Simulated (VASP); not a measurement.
# Which native defect does NbSi2 form most easily?

Which native defect is cheapest in NbSi2, and how does that change with the growth condition? The start is a cell from a database of measured crystal structures.

Method: LDA; plane waves and PAW (Nb_pv, Si), in the first sound run; inputs show where later runs differ, in VASP 6.6.1.

Report form: the programs' logs are mostly left out.

## 1. The host crystal

Symmetry: P6_222, No. 180, hexagonal system. Conventional cell: a = 4.819 Å, b = 4.819 Å, c = 6.592 Å, α = 90.00°, β = 90.00°, γ = 120.00°. Nearest to Nb lie 10 Si at 2.62 to 2.84 Å. Nearest to Si lie 5 Si at 2.57 to 2.84 Å and 5 Nb at 2.62 to 2.84 Å. Farther neighbours are not listed.

## 2. Relaxing the host crystal

The later steps need the crystal at this functional's own lattice; a raised cutoff keeps the stress reliable while the cell changes.

Contents of INCAR:

```
SYSTEM = NbSi2
PREC = Normal
ENCUT = 350
EDIFF = 1E-05
NELM = 120
ISMEAR = 0
SIGMA = 0.05
LREAL = Auto
ALGO = Fast
GGA = CA
NBANDS = 37
LASPH = .TRUE.
LORBIT = 11
LWAVE = .FALSE.
LCHARG = .FALSE.
KPAR = 4
NCORE = 2
IBRION = 2
NSW = 40
ISIF = 3
EDIFFG = -0.03
POTIM = 0.4
```

Contents of POSCAR:

```
NbSi2
1.0
    4.8190000000      0.0000000000      0.0000000000
   -2.4095000000      4.1733764208      0.0000000000
    0.0000000000      0.0000000000      6.5920000000
Nb Si
3 6
Direct
    0.0000000000      0.5000000000      0.1666666667
    0.5000000000      0.5000000000      0.8333333333
    0.5000000000      0.0000000000      0.5000000000
    0.3198000000      0.1599000000      0.1666666667
    0.1599000000      0.8401000000      0.8333333333
    0.8401000000      0.6802000000      0.5000000000
    0.6802000000      0.8401000000      0.1666666667
    0.8401000000      0.1599000000      0.8333333333
    0.1599000000      0.3198000000      0.5000000000
```

Contents of KPOINTS:

```
Automatic mesh
0
Gamma
4 4 3
0 0 0
```

Potentials, in the order of the species: Nb_pv and Si (LDA family, release 64).

The run is started by

```console
$ mpirun -np 8 vasp_std
```

Run time: 5.6 s. Hardware: 8 MPI ranks of Intel Xeon 6975P-C (Granite Rapids), shared host; peak memory 1.2 GiB; 36 s of CPU time.

This run has no spin polarisation. Its electron count is odd, so without a moment it is a metal by construction. The k-mesh is coarse for a metal. The run keeps the 12 symmetry operations of its start, so it cannot find a distortion of lower symmetry.

The steps of the relaxation:

| step | energy less that of the first step (eV) | largest force (eV/Å) | pressure (GPa) | volume (Å³) |
| --- | --- | --- | --- | --- |
| 1 | 0.0000 | 0.0960 | -5.86 | 132.58 |
| 2 | -0.0166 | 0.0345 | 6.02 | 124.48 |
| 3 | -0.0843 | 0.0667 | 0.07 | 128.23 |
| 4 | -0.0844 | 0.0684 | 0.16 | 128.15 |
| 5 | -0.0881 | 0.0131 | 0.06 | 128.13 |

| conventional cell, symmetrised | before | after | change |
| --- | --- | --- | --- |
| a (Å) | 4.819 | 4.749 | -1.4 % |
| b (Å) | 4.819 | 4.749 | -1.4 % |
| c (Å) | 6.592 | 6.560 | -0.5 % |
| volume (Å³/atom) | 14.73 | 14.24 | -3.3 % |

The relaxed structure:

```cif
data_structure
_symmetry_space_group_name_H-M 'P 1'
_symmetry_Int_Tables_number 1
_cell_length_a 4.7492
_cell_length_b 4.7492
_cell_length_c 6.5599
_cell_angle_alpha 90.000
_cell_angle_beta 90.000
_cell_angle_gamma 120.000
_cell_volume 128.13
loop_
_atom_site_label
_atom_site_type_symbol
_atom_site_fract_x
_atom_site_fract_y
_atom_site_fract_z
_atom_site_occupancy
Nb1 Nb 0.00000 0.50000 0.16667 1
Nb2 Nb 0.50000 0.50000 0.83333 1
Nb3 Nb 0.50000 0.00000 0.50000 1
Si4 Si 0.31872 0.15936 0.16667 1
Si5 Si 0.15936 0.84064 0.83333 1
Si6 Si 0.84064 0.68128 0.50000 1
Si7 Si 0.68128 0.84064 0.16667 1
Si8 Si 0.84064 0.15936 0.83333 1
Si9 Si 0.15936 0.31872 0.50000 1
```

Numbers from this step:

| Quantity | Value |
| --- | --- |
| electronic cycles | 46 |
| electrons | 57 |
| free energy (TOTEN) | -74.9249 eV |
| energy at zero smearing | -74.9208 eV |
| Fermi energy | 9.166 eV |
| labelled metallic, from the levels on this mesh | yes |

The run ended after 5 ionic steps, 0.088 eV below its first step, once forces and stress met EDIFFG = -0.03.

## 3. The supercell without the defect

System of this step: NbSi2. The structure is hexagonal, space group P6_222 (No. 180). Conventional cell: a = 4.749 Å, b = 4.749 Å, c = 6.560 Å, α = 90.00°, β = 90.00°, γ = 120.00°. Nearest to Nb lie 10 Si at 2.60 to 2.80 Å. Nb has 10 Si at 2.60 to 2.80 Å nearest. Si has 5 Si at 2.55 to 2.80 Å and 5 Nb at 2.60 to 2.80 Å nearest. Nearest to Si lie 5 Si at 2.55 to 2.80 Å and 5 Nb at 2.60 to 2.80 Å. Farther neighbours are not listed.

The same cell, mesh and cutoff without the defect give the energy to subtract and, in a gapped host, the band edges to count from, so that most errors cancel.

Contents of INCAR:

```
SYSTEM = NbSi2
PREC = Normal
ENCUT = 300
EDIFF = 1E-05
NELM = 120
ISMEAR = 1
SIGMA = 0.2
LREAL = Auto
ALGO = Fast
GGA = CA
NBANDS = 144
LASPH = .TRUE.
LORBIT = 11
LWAVE = .FALSE.
LCHARG = .FALSE.
KPAR = 4
NCORE = 2
```

Contents of POSCAR:

```
NbSi2
1.0
   -7.1237943943      4.1129246112      6.5598623299
    7.1237943943     -4.1129246112      6.5598623299
    2.3745981315      4.1129246112     -6.5598623299
Nb Si
12 24
Direct
    0.3333333334      0.0833333334      0.2500000000
    0.8333333334      0.5833333334      0.2500000000
    0.8333333334      0.0833333334      0.7500000000
    0.3333333334      0.5833333334      0.7500000000
    0.6666666666      0.6666666666      0.5000000000
    0.1666666666      0.1666666667      0.5000000000
    0.1666666666      0.6666666666      0.0000000000
    0.6666666666      0.1666666667      0.0000000000
    0.2500000000      0.5000000000      0.2500000000
    0.7500000000      0.0000000000      0.2500000000
    0.7500000000      0.5000000000      0.7500000000
    0.2500000000      0.0000000000      0.7500000000
    0.1630141399      0.2426949465      0.2390424197
    0.6630141399      0.7426949465      0.2390424197
    0.6630141399      0.2426949465      0.7390424197
    0.1630141399      0.7426949465      0.7390424197
    0.8369858601      0.4963474732      0.5000000000
    0.3369858601      0.9963474732      0.5000000000
    0.3369858601      0.4963474732      0.0000000000
    0.8369858601      0.9963474732      0.0000000000
    0.5906383869      0.6703191935      0.7609575803
    0.0906383869      0.1703191935      0.7609575803
    0.0906383869      0.6703191935      0.2609575803
    0.5906383869      0.1703191935      0.2609575803
    0.5036525268      0.4239717202      0.7609575803
    0.0036525268      0.9239717202      0.7609575803
    0.0036525268      0.4239717202      0.2609575803
    0.5036525268      0.9239717202      0.2609575803
    0.4963474732      0.8369858601      0.5000000000
    0.9963474732      0.3369858601      0.5000000000
    0.9963474732      0.8369858601      0.0000000000
    0.4963474732      0.3369858601      0.0000000000
    0.4093616132      0.3296808066      0.2390424197
    0.9093616132      0.8296808066      0.2390424197
    0.9093616132      0.3296808066      0.7390424197
    0.4093616132      0.8296808066      0.7390424197
```

Contents of KPOINTS:

```
Automatic mesh
0
Gamma
5 5 5
0 0 0
```

The run is started by

```console
$ mpirun -np 8 vasp_std
```

Elapsed: 89 s, on 8 MPI ranks; peak memory 2.9 GiB.

This step gave:

| Quantity | Value |
| --- | --- |
| electronic cycles | 15 |
| electrons | 228 |
| free energy (TOTEN) | -299.6545 eV |
| energy at zero smearing | -299.6516 eV |
| Fermi energy | 9.067 eV |

The host is treated as a metal, as its relaxation found a gap under 0.3 eV or none, and only the neutral defect is run.

## 4. Reference Nb

This step: LDA; plane waves and PAW (Nb_pv) (VASP 6.6.1).

System of this step: Nb. The structure is cubic, space group Im-3m (No. 229). Conventional cell: a = 3.300 Å, b = 3.300 Å, c = 3.300 Å, α = 90.00°, β = 90.00°, γ = 90.00°. Nearest to Nb lie 8 Nb at 2.86 Å.

The reference for Nb is its crystal, relaxed at the cutoff of the large cell.

Contents of INCAR:

```
SYSTEM = Nb
PREC = Normal
ENCUT = 300
EDIFF = 1E-05
NELM = 120
ISMEAR = 1
SIGMA = 0.1
LREAL = Auto
ALGO = Fast
GGA = CA
NBANDS = 11
LASPH = .TRUE.
LORBIT = 11
LWAVE = .FALSE.
LCHARG = .FALSE.
KPAR = 8
IBRION = 2
NSW = 25
ISIF = 3
EDIFFG = -0.02
POTIM = 0.4
```

Contents of POSCAR:

```
Nb
1.0
   -1.6500000000      1.6500000000      1.6500000000
    1.6500000000     -1.6500000000      1.6500000000
    1.6500000000      1.6500000000     -1.6500000000
Nb
1
Direct
    0.0000000000      0.0000000000      0.0000000000
```

Contents of KPOINTS:

```
Automatic mesh
0
Gamma
11 11 11
0 0 0
```

Potentials, in the order of the species: Nb_pv (LDA family, release 64).

The run is started by

```console
$ mpirun -np 8 vasp_std
```

The job ended after 1.8 s (8 MPI ranks; peak memory 0.79 GiB).

The run keeps the 48 symmetry operations of its start, so it cannot find a distortion of lower symmetry.

Relaxation path:

```csv
step,energy less that of the first step (eV),largest force (eV/Å),pressure (GPa),volume (Å³)
1,0.0000,0.0000,-5.85,17.97
2,0.0107,0.0000,10.09,16.64
3,-0.0105,0.0000,0.21,17.38
4,-0.0105,0.0000,0.12,17.40
```

```csv
"conventional cell, symmetrised",before,after,change
a (Å),3.300,3.265,-1.1 %
b (Å),3.300,3.265,-1.1 %
c (Å),3.300,3.265,-1.1 %
volume (Å³/atom),17.97,17.40,-3.1 %
```

The relaxed structure:

```xyz
1
Lattice="-1.6325 1.6325 1.6325 1.6325 -1.6325 1.6325 1.6325 1.6325 -1.6325" Properties=species:S:1:pos:R:3 pbc="T T T"
Nb    0.0000    0.0000    0.0000
```

This step gave:

```
electronic cycles       : 32
electrons               : 11
free energy (TOTEN)     : -11.14 eV
energy at zero smearing : -11.14 eV
Fermi energy            : 5.061 eV
```

The run ended after 4 ionic steps, 0.011 eV below its first step, once forces and stress met EDIFFG = -0.02.

Energy at zero smearing: -11.13610 eV.

## 5. Reference Si

This step: LDA; plane waves and PAW (Si) (VASP 6.6.1).

System of this step: Si. It takes space group Fd-3m (No. 227, cubic). Conventional cell: a = 5.430 Å, b = 5.430 Å, c = 5.430 Å, α = 90.00°, β = 90.00°, γ = 90.00°. Si has 4 Si at 2.35 Å nearest.

The reference for Si is its crystal, relaxed at the cutoff of the large cell.

Contents of INCAR:

```
SYSTEM = Si
PREC = Normal
ENCUT = 300
EDIFF = 1E-05
NELM = 120
ISMEAR = 0
SIGMA = 0.1
LREAL = Auto
ALGO = Fast
GGA = CA
NBANDS = 10
LORBIT = 11
LWAVE = .FALSE.
LCHARG = .FALSE.
KPAR = 8
IBRION = 2
NSW = 25
ISIF = 3
EDIFFG = -0.02
POTIM = 0.4
```

Contents of POSCAR:

```
Si
1.0
    0.0000000000      2.7150000000      2.7150000000
    2.7150000000      0.0000000000      2.7150000000
    2.7150000000      2.7150000000      0.0000000000
Si
2
Direct
    0.0000000000      0.0000000000      0.0000000000
    0.2500000000      0.2500000000      0.2500000000
```

Contents of KPOINTS:

```
Automatic mesh
0
Gamma
9 9 9
0 0 0
```

PAW data sets: Si (LDA family, release 64).

The run is started by

```console
$ mpirun -np 8 vasp_std
```

It took 1 s on 8 MPI ranks; peak memory 0.79 GiB; 3.7 s of CPU time.

The gap is read on the k-mesh alone, so it is an upper bound where the band edges lie off the mesh.

Relaxation path:

```
step  energy less that of the first step (eV)  largest force (eV/Å)  pressure (GPa)  volume (Å³)
   1                                   0.0000                0.0000           -1.61        40.03
   2                                  -0.0026                0.0000            0.62        39.10
   3                                  -0.0032                0.0000            0.01        39.38
```

```
conventional cell, symmetrised  before  after  change
                         a (Å)   5.430  5.401  -0.5 %
                         b (Å)   5.430  5.401  -0.5 %
                         c (Å)   5.430  5.401  -0.5 %
              volume (Å³/atom)   20.01  19.69  -1.6 %
```

The relaxed structure:

```xyz
2
Lattice="0.0000 2.7003 2.7003 2.7003 0.0000 2.7003 2.7003 2.7003 0.0000" Properties=species:S:1:pos:R:3 pbc="T T T"
Si    0.0000    0.0000    0.0000
Si    1.3501    1.3501    1.3501
```

Numbers from this step:

| Quantity | Value |
| --- | --- |
| electronic cycles | 20 |
| electrons | 8 |
| free energy (TOTEN) | -11.92 eV |
| Fermi energy | 6.163 eV |
| labelled metallic, from the levels on this mesh | no |
| gap on the k-mesh | 0.4497 eV |
| least direct gap on the k-mesh | 2.533 eV |

The run ended after 3 ionic steps, 0.003 eV below its first step, once forces and stress met EDIFFG = -0.02.

Energy at zero smearing: -11.91500 eV.

## 6. The defect cell, 35 atoms, defect Nb vacancy

This step: LDA; plane waves and PAW (Nb_pv, Si) (VASP 6.6.1).

System of this step: Nb11Si24. The cell holds 35 atoms: 11 Nb and 24 Si. Cell: a = 10.521 Å, b = 10.521 Å, c = 8.099 Å, α = 120.3°, β = 120.3°, γ = 102.9°. It derives from NbSi2. Nearest the centre at fractional (0.333, 0.083, 0.250): Si17 at 2.60 Å, Si30 at 2.60 Å, Si23 at 2.60 Å, Si32 at 2.60 Å, Si14 at 2.71 Å, Si25 at 2.71 Å, Si27 at 2.71 Å, Si12 at 2.71 Å.

The host is treated as a metal, since its gap is under 0.3 eV or closed. The run keeps 2 symmetry operations, which cuts the number of k-points but bars distortions that break them. The atoms relax at the host's fixed cell.

Contents of INCAR:

```
SYSTEM = Nb11Si24
PREC = Normal
ENCUT = 300
EDIFF = 1E-05
NELM = 120
ISMEAR = 1
SIGMA = 0.2
LREAL = Auto
ALGO = Fast
GGA = CA
NBANDS = 136
LASPH = .TRUE.
LORBIT = 11
LWAVE = .FALSE.
LCHARG = .TRUE.
KPAR = 4
NCORE = 2
IBRION = 2
NSW = 50
ISIF = 2
EDIFFG = -0.03
POTIM = 0.4
MAXMIX = 40
ISYM = 2
```

Contents of POSCAR:

```
Nb11Si24
1.0
   -7.1237943943      4.1129246112      6.5598623299
    7.1237943943     -4.1129246112      6.5598623299
    2.3745981315      4.1129246112     -6.5598623299
Nb Si
11 24
Direct
    0.8333333300      0.5833333300      0.2500000000
    0.8333333300      0.0833333300      0.7500000000
    0.3333333300      0.5833333300      0.7500000000
    0.6666666700      0.6666666700      0.5000000000
    0.1666666700      0.1666666700      0.5000000000
    0.1666666700      0.6666666700      0.0000000000
    0.6666666700      0.1666666700      0.0000000000
    0.2500000000      0.5000000000      0.2500000000
    0.7500000000      0.0000000000      0.2500000000
    0.7500000000      0.5000000000      0.7500000000
    0.2500000000      0.0000000000      0.7500000000
    0.1630141400      0.2426949500      0.2390424200
    0.6630141400      0.7426949500      0.2390424200
    0.6630141400      0.2426949500      0.7390424200
    0.1630141400      0.7426949500      0.7390424200
    0.8369858600      0.4963474700      0.5000000000
    0.3369858600      0.9963474700      0.5000000000
    0.3369858600      0.4963474700      0.0000000000
    0.8369858600      0.9963474700      0.0000000000
    0.5906383900      0.6703191900      0.7609575800
    0.0906383900      0.1703191900      0.7609575800
    0.0906383900      0.6703191900      0.2609575800
    0.5906383900      0.1703191900      0.2609575800
    0.5036525300      0.4239717200      0.7609575800
    0.0036525300      0.9239717200      0.7609575800
    0.0036525300      0.4239717200      0.2609575800
    0.5036525300      0.9239717200      0.2609575800
    0.4963474700      0.8369858600      0.5000000000
    0.9963474700      0.3369858600      0.5000000000
    0.9963474700      0.8369858600      0.0000000000
    0.4963474700      0.3369858600      0.0000000000
    0.4093616100      0.3296808100      0.2390424200
    0.9093616100      0.8296808100      0.2390424200
    0.9093616100      0.3296808100      0.7390424200
    0.4093616100      0.8296808100      0.7390424200
```

Contents of KPOINTS:

```
Automatic mesh
0
Gamma
5 5 5
0 0 0
```

PAW data sets: Nb_pv and Si (LDA family, release 64).

The run is started by

```console
$ mpirun -np 8 vasp_std
```

Elapsed: 9.9 min, on 8 MPI ranks; peak memory 3.7 GiB.

The run keeps the 2 symmetry operations of its start, so it cannot find a distortion of lower symmetry.

Relaxation path:

| step | energy less that of the first step (eV) | largest force (eV/Å) |
| --- | --- | --- |
| 1 | 0.0000 | 0.9823 |
| 2 | -0.1638 | 0.7466 |
| 3 | -0.3277 | 0.3096 |
| 4 | -0.3288 | 0.3290 |
| 5 | -0.3748 | 0.1663 |
| 6 | -0.3783 | 0.1795 |
| 7 | -0.3929 | 0.0672 |
| 8 | -0.3940 | 0.0682 |
| 9 | -0.3958 | 0.0350 |
| 10 | -0.3958 | 0.0357 |
| 11 | -0.3964 | 0.0131 |

The atoms that moved most (Å):

```csv
atom,dx,dy,dz,length
Si17,0.058,-0.128,0.080,0.161
Si30,-0.058,0.128,0.080,0.161
Si32,-0.079,0.116,-0.064,0.154
Si23,0.079,-0.116,-0.064,0.154
Si12,-0.047,0.023,-0.016,0.055
Si27,0.047,-0.023,-0.016,0.055
Si25,-0.001,0.053,0.014,0.055
Si14,0.001,-0.053,0.014,0.055
```

The relaxed structure:

```
Nb Si
1.0
    -7.12379    4.11292    6.55986
     7.12379   -4.11292    6.55986
     2.37460    4.11292   -6.55986
Nb Si
11 24
Direct
  0.83302 0.58302 0.25000
  0.83329 0.08329 0.75000
  0.33378 0.58378 0.75000
  0.67106 0.66820 0.50438
  0.16503 0.16717 0.50166
  0.16551 0.66337 0.99834
  0.66381 0.16668 0.99562
  0.25246 0.49819 0.25266
  0.74553 0.99980 0.24734
  0.75354 0.50405 0.75411
  0.24994 0.99943 0.74589
  0.16456 0.23790 0.23828
  0.66409 0.74345 0.24038
  0.65768 0.24067 0.72949
  0.16348 0.74571 0.74327
  0.83731 0.49610 0.50028
  0.32752 0.00073 0.48274
  0.34034 0.49806 0.00382
  0.83549 0.99709 0.00120
  0.59098 0.66831 0.75996
  0.08943 0.16880 0.75854
  0.09153 0.67084 0.26260
  0.57160 0.16662 0.24806
  0.50244 0.42021 0.75673
  0.01118 0.92819 0.77051
  0.00308 0.42371 0.25962
  0.49962 0.92629 0.26172
  0.49589 0.83428 0.49880
  0.99424 0.33652 0.49618
  0.01799 0.84479 0.01726
  0.49583 0.33704 0.99972
  0.41857 0.32355 0.25194
  0.90824 0.82893 0.23740
  0.91026 0.33089 0.74146
  0.40835 0.83102 0.74004
```

Numbers from this step:

* electronic cycles: 103
* electrons: 217
* free energy (TOTEN): -284.5173 eV
* energy at zero smearing: -284.5189 eV
* Fermi energy: 8.655 eV
* labelled metallic, from the levels on this mesh: yes

Valence density in the ab plane at fractional z = 0.250, through the centre, with atoms of Nb and Si within 0.45 Å of it. It is the smooth field of the valence electrons, not physical close to the nuclei.

Ten steps, logarithmic in the rise over the least value, from '0' (-0.1 e/Å³) to '9' (4.4 e/Å³), each cell a mean:
```
444554443333444455557999754444
444445444334442145556777544555
544444544444554455445555455445
443344444444555444445554554134
433444444444444444455555554345
444454444444443334431455555554
454455444444443344543555455544
542255444444444445555555566544
543455444444444444444456888755
555554556554444444444468999755
555445788764444444444468998654
555457999864444444444457776555
455557999854444444444445554455
045556787544444444444444444553
345445555445555544444444444554
444445554554334443344444444555
444455555554235444444444444444
334432455454455444444444444443
344532454444444554455444444443
445555443333344530354444444444
444544432222234443454444444444
444443322222234455544566554444
444443332222234455445788764444
444444333222344555457999864444
```
Columns run along a (10.5 Å), rows up along b (10.5 Å). Atoms in or near the plane, at fractional coordinates: Nb at (0.83, 0.58), Nb at (0.25, 0.50), Nb at (0.75, 0.00), Si at (0.16, 0.24), Si at (0.66, 0.74), Si at (0.09, 0.67), Si at (0.57, 0.17), Si at (0.00, 0.42), Si at (0.50, 0.93), Si at (0.42, 0.32), Si at (0.91, 0.83).

The run ended after 11 ionic steps, 0.396 eV below its first step, once the forces on the free atoms met EDIFFG = -0.03.

The 10 first neighbours (Si) lie 2.68 Å from the site on average (2.60 to 2.80) in the perfect crystal and 2.61 Å on average after the relaxation (-2.9 %, spread from 2.46 to 2.77 Å).

## 7. This defect's formation energies, 35 atoms, defect vacancy, element Nb

This step: point defect, LDA; plane waves and PAW (VASP 6.6.1).

This step runs nothing: it gathers the runs above.

Numbers from this step:

```
formation energy of the neutral defect : 3.997 eV
host formation enthalpy                : -0.6400 eV/atom
```

Formation energy:

```csv
formation energy (eV),largest move (Å)
3.997,0.1615
```

E_f is E(defect cell) less E(perfect cell), corrected for the atoms exchanged with their references.

References, in eV an atom: Nb -11.136 (crystal Im-3m) and Si -5.958 (crystal Fd-3m). They were run at the supercell's cutoff and functional, without U, and count both elements from their own phases.

The formation energy is 3.997 eV, and the largest move of an atom 0.16 Å.

(Continued in part 2 of 3.)

[Lines on the potential files, build, host, timing and source positions are cut from VASP's logs without a mark.]

[Logs are printed without paths, hosts, clocks, repeated set-up lines and the standing remarks that a program may print on its own settings, such as how far it seeks lower states.]

[Hosts, paths, dates, database ids (printed as entryN), source tags and the programs' standing remarks are cut or masked in the printed files.]

[In band tables of VASP the shares of atoms and orbitals are scaled to a sum of 1 inside the atoms' spheres.]

[Runs that stopped without an error message from VASP are left out.]
